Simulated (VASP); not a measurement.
# YIn (P4/mmm) in VASP: single point with r2SCAN

Aim: the single point of YIn with r2SCAN.

Everything below comes from runs of VASP 6.6.1. Logs are shortened: lines on timing, memory, paths and dates and some standing lists are left out, and cuts for length are marked.

## 1. The cell of the first run

The structure is tetragonal, space group P4/mmm (No. 123). The conventional cell has a = 3.505 Å, b = 3.505 Å, c = 4.115 Å, α = 90.00°, β = 90.00°, γ = 90.00°. Within 4.2 Å of Y (site symmetry 4/mmm) lie 8 In at 3.22 Å and 6 Y at 3.51 to 4.11 Å. Within 4.2 Å of In (site symmetry 4/mmm) lie 8 Y at 3.22 Å and 6 In at 3.51 to 4.11 Å.

## 2. Single point, r2SCAN (strain -0.080 along x and y, +0.080 along z)

The input, POSCAR:

```
YIn
1.0
    3.5052000000      0.0000000000      0.0000000000
    0.0000000000      3.5052000000      0.0000000000
    0.0000000000      0.0000000000      4.1148000000
Y In
1 1
Direct
    0.5000000000      0.5000000000      0.5000000000
    0.0000000000      0.0000000000      0.0000000000
```

The input, INCAR.step1:

```
SYSTEM = YIn
PREC = Accurate ; ENCUT = 520
ISMEAR = 0 ; SIGMA = 0.15
LREAL = .False. ; LASPH = .True.
NELM = 60 ; NBANDS = 19
GGA = PE ; ALGO = Normal
EDIFF = 1E-4 ; LWAVE = .True.
LCHARG = .False.
```

The input, INCAR.step2:

```
SYSTEM = YIn
PREC = Accurate ; ENCUT = 520
EDIFF = 1E-6 ; ISMEAR = 0
SIGMA = 0.15 ; LREAL = .False.
LASPH = .True. ; NELM = 60
ALGO = Normal ; ISIF = 2
LWAVE = .False. ; LCHARG = .True.
METAGGA = R2SCAN ; LMIXTAU = .True.
LELF = .True. ; LVHAR = .True.
NBANDS = 19 ; ISTART = 1
```

The input, KPOINTS:

```
regular mesh
0
Gamma
  12 12 12
  0 0 0
```

Potentials or basis: VASP PAW PBE potentials, release 64 (Y_sv, In_d).

On the command line:

```sh
> cat potpaw_PBE.64/Y_sv/POTCAR potpaw_PBE.64/In_d/POTCAR > POTCAR
> cp INCAR.step1 INCAR
> mpirun -np 1 vasp_std > vasp.out
> cp INCAR.step2 INCAR
> mpirun -np 1 vasp_std > vasp.out
```

OUTCAR:

```text
SYSTEM = YIn
   PREC = Accurate
   ENCUT = 520
   EDIFF = 1E-6
   ISMEAR = 0
   LREAL = .False.
   LASPH = .True.
   NELM = 60
   ISIF = 2
   METAGGA = R2SCAN
   ISTART = 1

 ion  position               nearest neighbor table
   1  0.500  0.500  0.500-   2 3.22   2 3.22   2 3.22   2 3.22   2 3.22   2 3.22   2 3.22   2 3.22

   2  0.000  0.000  0.000-   1 3.22   1 3.22   1 3.22   1 3.22   1 3.22   1 3.22   1 3.22   1 3.22

  LATTYP: Found a simple tetragonal cell.
 ALAT       =     3.5052000000
 C/A-ratio  =     1.1739130435

  Lattice vectors:

 A1 = (   3.5052000000,   0.0000000000,   0.0000000000)
 A2 = (   0.0000000000,   3.5052000000,   0.0000000000)
 A3 = (   0.0000000000,   0.0000000000,   4.1148000000)

Analysis of symmetry for initial positions (statically):
=====================================================================
 Subroutine PRICEL returns:
 Original cell was already a primitive cell.

 Routine SETGRP: Setting up the symmetry group for a
 simple tetragonal supercell.

 Subroutine GETGRP returns: Found 16 space group operations
 (whereof 16 operations were pure point group operations)
 out of a pool of 16 trial point group operations.

The static configuration has the point symmetry D_4h.

Analysis of symmetry for dynamics (positions and initial velocities):
=====================================================================
 Subroutine PRICEL returns:
 Original cell was already a primitive cell.

 Routine SETGRP: Setting up the symmetry group for a
 simple tetragonal supercell.

 Subroutine GETGRP returns: Found 16 space group operations
 (whereof 16 operations were pure point group operations)
 out of a pool of 16 trial point group operations.

The dynamic configuration has the point symmetry D_4h.

 Subroutine INISYM returns: Found 16 space group operations
 (whereof 16 operations are pure point group operations),
 and found     1 'primitive' translations

----------------------------------------------------------------------------------------

                                     Primitive cell

  volume of cell :      50.5562

  direct lattice vectors                    reciprocal lattice vectors
     3.505200000  0.000000000  0.000000000     0.285290426  0.000000000  0.000000000
     0.000000000  3.505200000  0.000000000     0.000000000  0.285290426  0.000000000
     0.000000000  0.000000000  4.114800000     0.000000000  0.000000000  0.243025177

  length of vectors
     3.505200000  3.505200000  4.114800000     0.285290426  0.285290426  0.243025177

  position of ions in fractional coordinates (direct lattice)
     0.500000000  0.500000000  0.500000000
     0.000000000  0.000000000  0.000000000

  ion indices of the primitive-cell ions
   primitive index   ion index
                 1           1
                 2           2

----------------------------------------------------------------------------------------

 KPOINTS: regular mesh

Automatic generation of k-mesh.
 Grid dimensions read from file:
 generate k-points for:   12   12   12

 Generating k-lattice:

  Cartesian coordinates                     Fractional coordinates (reciprocal lattice)
     0.023774202  0.000000000  0.000000000     0.083333333  0.000000000  0.000000000
     0.000000000  0.023774202  0.000000000     0.000000000  0.083333333  0.000000000
     0.000000000  0.000000000  0.020252098     0.000000000  0.000000000  0.083333333

  Length of vectors
     0.023774202  0.023774202  0.020252098

  Shift w.r.t. Gamma in fractional coordinates (k-lattice)
     0.000000000  0.000000000  0.000000000

 Subroutine IBZKPT returns following result:
 ===========================================

 Found    196 irreducible k-points:

 Following reciprocal coordinates:
            Coordinates               Weight
  0.000000  0.000000  0.000000      1.000000
  0.083333  0.000000  0.000000      4.000000
  0.166667  0.000000  0.000000      4.000000
  0.250000  0.000000  0.000000      4.000000
  0.333333  0.000000  0.000000      4.000000
  0.416667  0.000000  0.000000      4.000000
[... 16 lines left out ...]
  0.333333  0.333333  0.000000      4.000000
  0.416667  0.333333  0.000000      8.000000
 [... further k-points ...]
   k-points           NKPTS =    196   k-points in BZ     NKDIM =    196   number of bands    NBANDS=     19
   number of dos      NEDOS =    301   number of ions     NIONS =      2
   total plane-waves  NPLWV =  25088
   dimension x,y,z NGX =    28 NGY =   28 NGZ =   32
   dimension x,y,z NGXF=    56 NGYF=   56 NGZF=   64
   ions per type =               1   1
   NGX,Y,Z   is equivalent  to a cutoff of  13.28, 13.28, 12.93 a.u.
   NGXF,Y,Z  is equivalent  to a cutoff of  26.56, 26.56, 25.86 a.u.
 SYSTEM =  YIn
   PREC   = accura    normal or accurate (medium, high low for compatibility)
   ISTART =      1    job   : 0-new  1-cont  2-samecut
   ICHARG =      0    charge: 1-file 2-atom 10-const
   ISPIN  =      1    spin polarized calculation?
   LNONCOLLINEAR =      F non collinear calculations
   LSORBIT =      F    spin-orbit coupling
   LASPH  =      T    aspherical Exc in radial PAW
   ENCUT  =  520.0 eV  38.22 Ry    6.18 a.u.   6.52  6.52  7.65*2*pi/ulx,y,z
   NELM   =     60;   NELMIN=  2; NELMDL=  0     # of ELM steps
   EDIFF  = 0.1E-05   stopping-criterion for ELM
   LREAL  =      F    real-space projection
   EDIFFG = 0.1E-04   stopping-criterion for IOM
   NSW    =      0    number of steps for IOM
   IBRION =     -1    ionic relax: 0-MD 1-quasi-New 2-CG
   NFREE  =      0    steps in history (QN), initial steepest desc. (CG)
   ISIF   =      2    stress and relaxation
   ISYM   =      2    0-nonsym 1-usesym 2-fastsym
   POTIM  = 0.5000    time-step for ionic-motion
   TEBEG  =    0.0;   TEEND  =   0.0 temperature during run
   PSTRESS=    0.0 pullay stress
   NELECT =      24.0000    total number of electrons
   NUPDOWN=      -1.0000    fix difference up-down
   EMIN   =  10.00;   EMAX   =-10.00  energy-range for DOS
   EFERMI =   0.00;   METHOD = LEGACY
   ISMEAR =     0;   SIGMA  =   0.15  broadening in eV -4-tet -1-fermi 0-gaus
   EFERMI_NEDOS =   21; number of points for ismear=-14 and -15
   IALGO  =     38    algorithm
   IMIX   =      4    mixing-type and parameters
     AMIX     =   0.40;   BMIX     =  1.00
     AMIX_MAG =   1.60;   BMIX_MAG =  1.00
  volume/ion in A,a.u.               =      25.28       170.59
  Fermi-wavevector in a.u.,A,eV,Ry     =   1.277087  2.413344 22.190436  1.630951
  Thomas-Fermi vector in A             =   2.409706
   LORBIT       =      0    0 simple, 1 ext, 2 COOP (PROOUT), +10 PAW based schemes
   METAGGA = R2SCAN    functional components
   LHFCALC =     F    Hartree Fock is set to
   AEXX    =    0.0000 exact exchange contribution
   IVDW    =     0    specifies the selected vdW correction
   LEPSILON=     F    determine dielectric tensor
   LRPA    =     F    only Hartree local field effects (RPA)
 non-spin polarized calculation
 Gauss-broadening in eV      SIGMA  =   0.15
  energy-cutoff  :      520.00
  volume of cell :       50.56
 maximum number of plane-waves:      1391
 NGX is ok and might be reduce to    28
   NGX = 13   NGY = 13   NGZ = 15

 number of electron      24.0000005 magnetization

 Free energy of the ion-electron system (eV)
  ---------------------------------------------------
  ext. energy  EPLUGINS =         0.00000000
  ---------------------------------------------------
  free energy    TOTEN  =       -44.08413214 eV

  energy without entropy =      -44.07416958  energy(sigma->0) =      -44.07915086

 E-fermi :   6.4232     XC(G=0): -11.2696

 val. band max:        6.4223418474   @ k =   0.1667   0.1667   0.5000
 cond. band min:       6.4302511475   @ k =   0.3333   0.1667   0.0000
 fundamental gap:      0.0079093001
 Fermi energy:         6.4231626916

 k-point     1 :       0.0000    0.0000    0.0000
  band No.  band energies     occupation
      1     -37.9955      2.00000
      2     -17.3704      2.00000
      3     -17.1687      2.00000
      4     -17.1687      2.00000
      5      -8.6295      2.00000
      6      -8.5338      2.00000
[... 11 lines left out ...]
     18      11.0808      0.00000
     19      14.1790      0.00000

 k-point     2 :       0.0833    0.0000    0.0000
  band No.  band energies     occupation
      1     -37.9934      2.00000
      2     -17.3678      2.00000
      3     -17.1978      2.00000
      4     -17.1664      2.00000
      5      -8.6180      2.00000
      6      -8.5272      2.00000
[... 11 lines left out ...]
     18      11.7481      0.00000
     19      14.5042      0.00000

 k-point     3 :       0.1667    0.0000    0.0000
  band No.  band energies     occupation
      1     -37.9876      2.00000
      2     -17.3606      2.00000
      3     -17.2765      2.00000
      4     -17.1601      2.00000
      5      -8.5923      2.00000
      6      -8.5032      2.00000
[... 11 lines left out ...]
     18      12.5605      0.00000
     19      14.7849      0.00000

 k-point     4 :       0.2500    0.0000    0.0000
  band No.  band energies     occupation
      1     -37.9796      2.00000
      2     -17.3820      2.00000
      3     -17.3508      2.00000
      4     -17.1516      2.00000
      5      -8.5701      2.00000
      6      -8.4677      2.00000
[... 11 lines left out ...]
     18      13.4424      0.00000
     19      14.4641      0.00000

 k-point     5 :       0.3333    0.0000    0.0000
  band No.  band energies     occupation
      1     -37.9716      2.00000
      2     -17.4852      2.00000
      3     -17.3409      2.00000
      4     -17.1430      2.00000
      5      -8.5564      2.00000
      6      -8.4820      2.00000
[... 11 lines left out ...]
     18      13.7410      0.00000
     19      14.4199      0.00000
[... 334 lines left out ...]
      2     -17.5255      2.00000
      3     -17.3320      2.00000
      4     -17.3078      2.00000
      5      -8.5330      2.00000
      6      -8.5123      2.00000
[... 11 lines left out ...]
     18      13.4380      0.00000
     19      13.8881      0.00000

 k-point    22 :       0.5000    0.2500    0.0000
  band No.  band energies     occupation
      1     -37.9483      2.00000
      2     -17.5512      2.00000
      3     -17.3285      2.00000
      4     -17.3047      2.00000
      5      -8.5396      2.00000
      6      -8.5166      2.00000
[... 11 lines left out ...]
     18      13.3688      0.00000
     19      13.8352      0.00000

 k-point    23 :       0.3333    0.3333    0.0000
  band No.  band energies     occupation
      1     -37.9484      2.00000
      2     -17.4459      2.00000
      3     -17.4312      2.00000
      4     -17.3039      2.00000
      5      -8.5444      2.00000
      6      -8.5123      2.00000
[... 11 lines left out ...]
     18      13.0405      0.00000
     19      13.8110      0.00000

 k-point    24 :       0.4167    0.3333    0.0000
  band No.  band energies     occupation
      1     -37.9428      2.00000
      2     -17.5084      2.00000
      3     -17.4269      2.00000
      4     -17.2947      2.00000
      5      -8.5659      2.00000
      6      -8.5225      2.00000
[... 11 lines left out ...]
     18      12.4999      0.00000
     19      13.4126      0.00000

 [... further k-points ...]

------------------------ aborting loop because EDIFF is reached ----------------------------------------

  FORCE on cell =-STRESS in cart. coord.  units (eV):
  Direction    XX          YY          ZZ          XY          YZ          ZX
  --------------------------------------------------------------------------------------
  -------------------------------------------------------------------------------------
  Total        0.8459704      0.8459704      1.0981581      0.0000000      0.0000000      0.0000000
  in kB       26.8096672     26.8096672     34.8017516      0.0000000      0.0000000      0.0000000
  external PRESSURE =      29.4736953 kB  Pullay stress =       0.0000000 kB

 VOLUME and BASIS-vectors are now :
 -----------------------------------------------------------------------------
  energy-cutoff  :      520.00
  volume of cell :       50.56
      direct lattice vectors                 reciprocal lattice vectors
     3.505200000  0.000000000  0.000000000     0.285290426  0.000000000  0.000000000
     0.000000000  3.505200000  0.000000000     0.000000000  0.285290426  0.000000000
     0.000000000  0.000000000  4.114800000     0.000000000  0.000000000  0.243025177

 POSITION                                       TOTAL-FORCE (eV/Angst)
 -----------------------------------------------------------------------------------
      1.75260      1.75260      2.05740         0.000000      0.000000      0.000000
      0.00000      0.00000      0.00000         0.000000      0.000000      0.000000
 -----------------------------------------------------------------------------------
    total drift:                                0.000000      0.000000      0.000000

  FREE ENERGIE OF THE ION-ELECTRON SYSTEM (eV)
  ---------------------------------------------------
  free  energy   TOTEN  =       -44.0841321441 eV

  energy  without entropy=      -44.0741695815  energy(sigma->0) =      -44.07915086
```

Run time: 11 min. Hardware: 1 thread of Oxide Virtual Turin-like, shared host; peak memory 0.32 GiB.

What came out:

```yaml
Free_energy: -44.0841 eV
Pressure: 2.9 GPa
Band_gap_on_the_k_mesh: zero (band 12 reaches 6.74 eV, above the bottom of band 13 at 4.20 eV)
```

Caveat: the cell differs from its parent crystal (strain -0.080 along x and y, +0.080 along z); the PAW data sets were made with another functional, which shifts forces and pressure a little; spin-orbit coupling is left out, which moves the levels of the heavy elements.
